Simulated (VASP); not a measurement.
**Mg$_{2}$Si (antifluorite): computed properties**

These are r2SCAN meta-GGA, VASP's PBE PAW potentials (set 64) (plane waves; VASP) values and carry that method's errors.

| Quantity | Result |
|---|---|
| space group | Fm-3m (225) |
| cell | a = 6.328 Å, b = 6.328 Å, c = 6.328 Å, α = 90.00°, β = 90.00°, γ = 90.00° |
| volume per atom | 21.12 Å³/atom |
| band gap (over mesh and band path) | 0.44 eV |
| smallest direct gap (over mesh and band path) | 2.49 eV |
| band-edge character | indirect, Γ to X |
| density | 2.01 g/cm³ |
| mean ε∞ (independent particles) | 13.34 |

```xyz
3
Lattice="0.0000 3.1642 3.1642 3.1642 0.0000 3.1642 3.1642 3.1642 0.0000" Properties=species:S:1:pos:R:3 pbc="T T T"
Mg     1.5821     1.5821     1.5821
Mg     4.7463     4.7463     4.7463
Si     6.3284     6.3284     6.3284
```

Measured: gap 0.77 eV (computed value off by -0.33 eV), as given by Byungki Ryu et al., Journal of the Korean Physical Society (2019), arXiv:1905.06140.

The compound is Mg2Si in the antifluorite structure. It was relaxed first. Symmetry was kept, so distortions that lower it aren't found.
